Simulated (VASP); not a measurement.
# CaMg3 (P-6m2) in VASP: notebook

CaMg3 is run at these levels: PBEsol; tasks: single point.

Program: VASP 6.6.1. These are calculated values, not measurements. Logs are shortened: lines on timing, memory, paths and dates and some standing lists are left out, and cuts for length are marked.

## 1. The cell of the first run

The structure is hexagonal, space group P-6m2 (No. 187). The conventional cell has a = 3.409 Å, b = 3.409 Å, c = 10.881 Å, α = 90.00°, β = 90.00°, γ = 120.00°. Ca (site symmetry -6m2) has 6 Ca at 3.41 Å and 6 Mg at 3.49 Å within 4.5 Å. Mg (site symmetry -6m2) has 12 Mg at 3.23 to 3.41 Å within 4.2 Å. Mg (site symmetry 3m) has 9 Mg at 3.23 to 3.41 Å and 3 Ca at 3.49 Å within 4.2 Å.

## 2. Single point, PBEsol

Input file INCAR:

```
SYSTEM = CaMg3
PREC = Accurate
ENCUT = 520
EDIFF = 1E-7
ISMEAR = 0
SIGMA = 0.1
LREAL = .False.
LASPH = .True.
NELM = 80
ALGO = Fast
ISIF = 2
LWAVE = .False.
LCHARG = .True.
GGA = PS
LELF = .True.
LVHAR = .True.
NBANDS = 16
```

Input file KPOINTS:

```
regular mesh
0
Gamma
  15 15 4
  0 0 0
```

Input file POSCAR:

```
CaMg3
1.0
    3.4090742707      0.0000000000      0.0000000000
   -1.7045371354      2.9523449218      0.0000000000
    0.0000000000      0.0000000000     10.8806750000
Ca Mg
1 3
Direct
    0.0000000000      0.0000000000      0.5000000000
    0.0000000000      0.0000000000      0.0000000000
    0.6666666700      0.3333333300      0.7645480000
    0.6666666700      0.3333333300      0.2354520000
```

Potentials or basis: VASP PAW PBE potentials, release 64 (Ca_sv, Mg).

The run is started by

```bash
$ cat potpaw_PBE.64/Ca_sv/POTCAR potpaw_PBE.64/Mg/POTCAR > POTCAR
$ mpirun -np 1 vasp_std > vasp.out
```

OUTCAR:

```text
SYSTEM = CaMg3
   PREC = Accurate
   ENCUT = 520
   EDIFF = 1E-7
   ISMEAR = 0
   LREAL = .False.
   LASPH = .True.
   NELM = 80
   ISIF = 2
   GGA = PS

 ion  position               nearest neighbor table
   1  0.000  0.000  0.500-
   2  0.000  0.000  0.000-   3 3.23   4 3.23   3 3.23   4 3.23   3 3.23   4 3.23
   3  0.667  0.333  0.765-   2 3.23   2 3.23   2 3.23
   4  0.667  0.333  0.235-   2 3.23   2 3.23   2 3.23

  LATTYP: Found a hexagonal cell.
 ALAT       =     3.4090742707
 C/A-ratio  =     3.1916802440

  Lattice vectors:

 A1 = (   3.4090742707,   0.0000000000,   0.0000000000)
 A2 = (  -1.7045371354,   2.9523449218,   0.0000000000)
 A3 = (   0.0000000000,   0.0000000000,  10.8806750000)

Analysis of symmetry for initial positions (statically):
=====================================================================
 Subroutine PRICEL returns:
 Original cell was already a primitive cell.

 Routine SETGRP: Setting up the symmetry group for a
 hexagonal supercell.

 Subroutine GETGRP returns: Found 12 space group operations
 (whereof 12 operations were pure point group operations)
 out of a pool of 24 trial point group operations.

The static configuration has the point symmetry D_3h.

Analysis of symmetry for dynamics (positions and initial velocities):
=====================================================================
 Subroutine PRICEL returns:
 Original cell was already a primitive cell.

 Routine SETGRP: Setting up the symmetry group for a
 hexagonal supercell.

 Subroutine GETGRP returns: Found 12 space group operations
 (whereof 12 operations were pure point group operations)
 out of a pool of 24 trial point group operations.

The dynamic configuration has the point symmetry D_3h.

 Subroutine INISYM returns: Found 12 space group operations
 (whereof 12 operations are pure point group operations),
 and found     1 'primitive' translations

----------------------------------------------------------------------------------------

                                     Primitive cell

  volume of cell :     109.5114

  direct lattice vectors                    reciprocal lattice vectors
     3.409074271  0.000000000  0.000000000     0.293334765  0.169356906  0.000000000
    -1.704537135  2.952344922  0.000000000     0.000000000  0.338713811  0.000000000
     0.000000000  0.000000000 10.880675000     0.000000000  0.000000000  0.091906063

  length of vectors
     3.409074271  3.409074271 10.880675000     0.338713811  0.338713811  0.091906063

[... 89 lines left out ...]
   NFREE  =      0    steps in history (QN), initial steepest desc. (CG)
   ISIF   =      2    stress and relaxation
   ISYM   =      2    0-nonsym 1-usesym 2-fastsym
   POTIM  = 0.5000    time-step for ionic-motion
   TEBEG  =    0.0;   TEEND  =   0.0 temperature during run
   PSTRESS=    0.0 pullay stress
   NELECT =      16.0000    total number of electrons
   NUPDOWN=      -1.0000    fix difference up-down
   EMIN   =  10.00;   EMAX   =-10.00  energy-range for DOS
   EFERMI =   0.00;   METHOD = LEGACY
   ISMEAR =     0;   SIGMA  =   0.10  broadening in eV -4-tet -1-fermi 0-gaus
   EFERMI_NEDOS =   21; number of points for ismear=-14 and -15
   IALGO  =     68    algorithm
   IMIX   =      4    mixing-type and parameters
     AMIX     =   0.40;   BMIX     =  1.00
     AMIX_MAG =   1.60;   BMIX_MAG =  1.00
  volume/ion in A,a.u.               =      27.38       184.75
  Fermi-wavevector in a.u.,A,eV,Ry     =   0.862240  1.629398 10.115367  0.743458
  Thomas-Fermi vector in A             =   1.980013
   LORBIT       =      0    0 simple, 1 ext, 2 COOP (PROOUT), +10 PAW based schemes
   GGA     = PS    functional components
   LHFCALC =     F    Hartree Fock is set to
   AEXX    =    0.0000 exact exchange contribution
   IVDW    =     0    specifies the selected vdW correction
   LEPSILON=     F    determine dielectric tensor
   LRPA    =     F    only Hartree local field effects (RPA)
 non-spin polarized calculation
 RMM-DIIS sequential band-by-band and
 Gauss-broadening in eV      SIGMA  =   0.10
  energy-cutoff  :      520.00
  volume of cell :      109.51
 maximum number of plane-waves:      2978
 NGX is ok and might be reduce to    28
   NGX = 13   NGY = 13   NGZ = 41

 number of electron      16.0000003 magnetization

 Free energy of the ion-electron system (eV)
  ---------------------------------------------------
  ext. energy  EPLUGINS =         0.00000000
  ---------------------------------------------------
  free energy    TOTEN  =        -7.01377685 eV

  energy without entropy =       -6.99932728  energy(sigma->0) =       -7.00655207

 E-fermi :   2.2725     XC(G=0):  -8.3332

 val. band max:        2.2635235705   @ k =   0.0000   0.0000   0.2500
 cond. band min:       2.2866838555   @ k =   0.3333   0.3333   0.2500
 fundamental gap:      0.0231602850
 Fermi energy:         2.2724729674

 k-point     1 :       0.0000    0.0000    0.0000
  band No.  band energies     occupation
      1     -38.9562      2.00000
      2     -20.0193      2.00000
      3     -19.8808      2.00000
      4     -19.8808      2.00000
      5      -3.8255      2.00000
      6      -2.5393      2.00000
[... 433 lines left out ...]
      3     -20.0719      2.00000
      4     -19.9442      2.00000
      5       0.7987      2.00000
      6       0.9602      2.00000
[... 8 lines left out ...]
     15       5.8218      0.00000
     16       5.9119      0.00000

 [... further k-points ...]

------------------------ aborting loop because EDIFF is reached ----------------------------------------

  FORCE on cell =-STRESS in cart. coord.  units (eV):
  Direction    XX          YY          ZZ          XY          YZ          ZX
  --------------------------------------------------------------------------------------
  -------------------------------------------------------------------------------------
  Total       -0.1201288     -0.1201288     -0.9941146      0.0000000     -0.0000000      0.0000000
  in kB       -1.7575121     -1.7575121    -14.5441265      0.0000000     -0.0000000      0.0000000
  external PRESSURE =      -6.0197169 kB  Pullay stress =       0.0000000 kB

 VOLUME and BASIS-vectors are now :
 -----------------------------------------------------------------------------
  energy-cutoff  :      520.00
  volume of cell :      109.51
      direct lattice vectors                 reciprocal lattice vectors
     3.409074271  0.000000000  0.000000000     0.293334765  0.169356906  0.000000000
    -1.704537135  2.952344922  0.000000000     0.000000000  0.338713811  0.000000000
     0.000000000  0.000000000 10.880675000     0.000000000  0.000000000  0.091906063

 POSITION                                       TOTAL-FORCE (eV/Angst)
 -----------------------------------------------------------------------------------
      0.00000      0.00000      5.44034        -0.000000      0.000000      0.000000
      0.00000      0.00000      0.00000        -0.000000      0.000000      0.000000
      1.70454      0.98411      8.31880         0.000000     -0.000000      0.005924
      1.70454      0.98411      2.56188         0.000000     -0.000000     -0.005924
 -----------------------------------------------------------------------------------
    total drift:                                0.000000     -0.000000      0.000000

  FREE ENERGIE OF THE ION-ELECTRON SYSTEM (eV)
  ---------------------------------------------------
  free  energy   TOTEN  =        -7.0137768538 eV

  energy  without entropy=       -6.9993272813  energy(sigma->0) =       -7.00655207
```

OSZICAR:

```text
N       E                     dE             d eps       ncg     rms          rms(c)
DAV:   1     0.809269438683E+02    0.80927E+02   -0.67924E+03  2600   0.807E+02
DAV:   2    -0.299731109976E+01   -0.83924E+02   -0.81363E+02  3224   0.198E+02
DAV:   3    -0.763327764955E+01   -0.46360E+01   -0.45272E+01  4872   0.350E+01
[... 11 lines left out ...]
RMM:  15    -0.701377581081E+01   -0.97936E-06   -0.95606E-06  4219   0.923E-03    0.102E-03
RMM:  16    -0.701377629733E+01   -0.48652E-06   -0.45125E-06  3717   0.622E-03    0.232E-04
RMM:  17    -0.701377660204E+01   -0.30471E-06   -0.26016E-06  3303   0.385E-03    0.719E-05
RMM:  18    -0.701377677895E+01   -0.17690E-06   -0.14973E-06  2970   0.287E-03    0.167E-04
RMM:  19    -0.701377685377E+01   -0.74821E-07   -0.81834E-07  2602   0.224E-03
   1 F= -.70137769E+01 E0= -.70065521E+01  d E =-.144496E-01
```

stdout:

```text
POSCAR found type information on POSCAR CaMg
 POSCAR found :  2 types and       4 ions
 scaLAPACK will be used
 -----------------------------------------------------------------------------
|                                                                             |
|                                                                             |
|     You enforced a specific xc type in the INCAR file but a different       |
|     I HOPE YOU KNOW WHAT YOU ARE DOING!                                     |
|                                                                             |
 -----------------------------------------------------------------------------

 LDA part: xc-table for (Slater+PW92), standard interpolation
 POSCAR, INCAR and KPOINTS ok, starting setup
 FFT: planning ... GRIDC
 FFT: planning ... GRID_SOFT
 FFT: planning ... GRID
 WAVECAR not read
 entering main loop
WARNING in EDDRMM: call to ZHEGV failed, returncode =   6  3      5
WARNING in EDDRMM: call to ZHEGV failed, returncode =   6  3     16
WARNING in EDDRMM: call to ZHEGV failed, returncode =   8  4      9
 num prob RMM:  16    -0.701377629733E+01   -0.48652E-06   -0.45125E-06  3717   0.622E-03    0.232E-04
 num prob WARNING in EDDRMM: call to ZHEGV failed, returncode =   8  4     11
 num prob WARNING in EDDRMM: call to ZHEGV failed, returncode =   8  4     16
WARNING in EDDRMM: call to ZHEGV failed, returncode =   8  4     14
 num prob RMM:  18    -0.701377677895E+01   -0.17690E-06   -0.14973E-06  2970   0.287E-03    0.167E-04
 num prob  num prob  num prob  num prob RMM:  19    -0.701377685377E+01   -0.74821E-07   -0.81834E-07  2602   0.224E-03
```

It took 4.5 min on 1 thread of Intel Xeon Platinum 8259CL at 2.50GHz (Skylake/Cascade Lake), shared host; peak memory 0.34 GiB.

Results:

```
Free energy            : -7.0138 eV
Pressure               : -0.6 GPa
Largest force          : 0.006 eV/Å
Band gap on the k mesh : zero (bands 8 and 9 overlap by 1.45 eV)
```

Forces in eV/Å, atoms in the order of the input:
```
Ca   0.000  0.000  0.000
Mg   0.000  0.000  0.000
Mg   0.000  0.000  0.006
Mg   0.000  0.000 -0.006
```

Stress tensor (GPa, compression positive):
```
-0.18  0.00  0.00
 0.00 -0.18  0.00
 0.00  0.00 -1.45
```

Caveat: the PAW data sets were made with another functional, which shifts forces and pressure a little.

## 3. Single point, PBEsol

Input file INCAR:

```
PREC     = Accurate       # precision mode
ENCUT    = 520            # plane-wave cutoff, eV
EDIFF    = 1E-6           # SCF threshold, eV
ISMEAR   = 0              # smearing method
SIGMA    = 0.1            # smearing width, eV
LREAL    = F              # projectors in reciprocal space
LASPH    = T              # aspherical terms in the spheres
NELM     = 80             # most SCF steps
ALGO     = Fast           # electronic algorithm
ISIF     = 2              # what is computed and relaxed
LWAVE    = F              # write WAVECAR
LCHARG   = F              # write CHGCAR
GGA      = PS             # functional
NBANDS   = 16             # bands
```

Input file KPOINTS:

```
Automatic mesh
0
Gamma
  15 15 4
```

POSCAR: that of step 2 with these lines changed.

```diff
@@ -10,3 +10,3 @@
     0.0000000000      0.0000000000      0.0000000000
-    0.6666666700      0.3333333300      0.7645480000
-    0.6666666700      0.3333333300      0.2354520000
+    0.6666666667      0.3333333333      0.7645480000
+    0.6666666667      0.3333333333      0.2354520000
```

Potentials or basis: VASP PAW PBE potentials, release 64 (Ca_sv, Mg).

The run is started by

```bash
$ cat potpaw_PBE.64/Ca_sv/POTCAR potpaw_PBE.64/Mg/POTCAR > POTCAR
$ mpirun -np 1 vasp_std > vasp.out
```

Run time: 2.9 min. Hardware: 1 thread of Intel Xeon Platinum 8259CL at 2.50GHz (Skylake/Cascade Lake), shared host; peak memory 0.34 GiB.

It converged, with:

| Property | Result |
| --- | --- |
| Free energy | -7.0138 eV |
| Pressure | -0.6 GPa |
| Largest force | 0.006 eV/Å |
| Band gap on the k mesh | zero (bands 8 and 9 overlap by 1.45 eV) |

Forces on the atoms (eV/Å):
```
Ca   0.000  0.000  0.000
Mg   0.000  0.000  0.000
Mg   0.000  0.000  0.006
Mg   0.000  0.000 -0.006
```

Stress tensor (GPa, compression positive):
```
-0.17  0.00  0.00
 0.00 -0.17  0.00
 0.00  0.00 -1.45
```

Levels at points of the mesh, in eV from the Fermi level:
```
           k point  band 5  band 6  band 7  band 8  band 9  band 10  band 11  band 12
(0.00, 0.00, 0.00)   -6.10   -4.81   -4.14   -1.02   -0.89     2.56     2.86     2.86
(0.00, 0.00, 0.50)   -6.00   -5.27   -2.97   -2.81    0.48     2.19     2.86     2.86
```

Caveat: the PAW data sets were made with another functional, which shifts forces and pressure a little.

The gap in the log of VASP goes by the Fermi energy; the results here count the filled bands.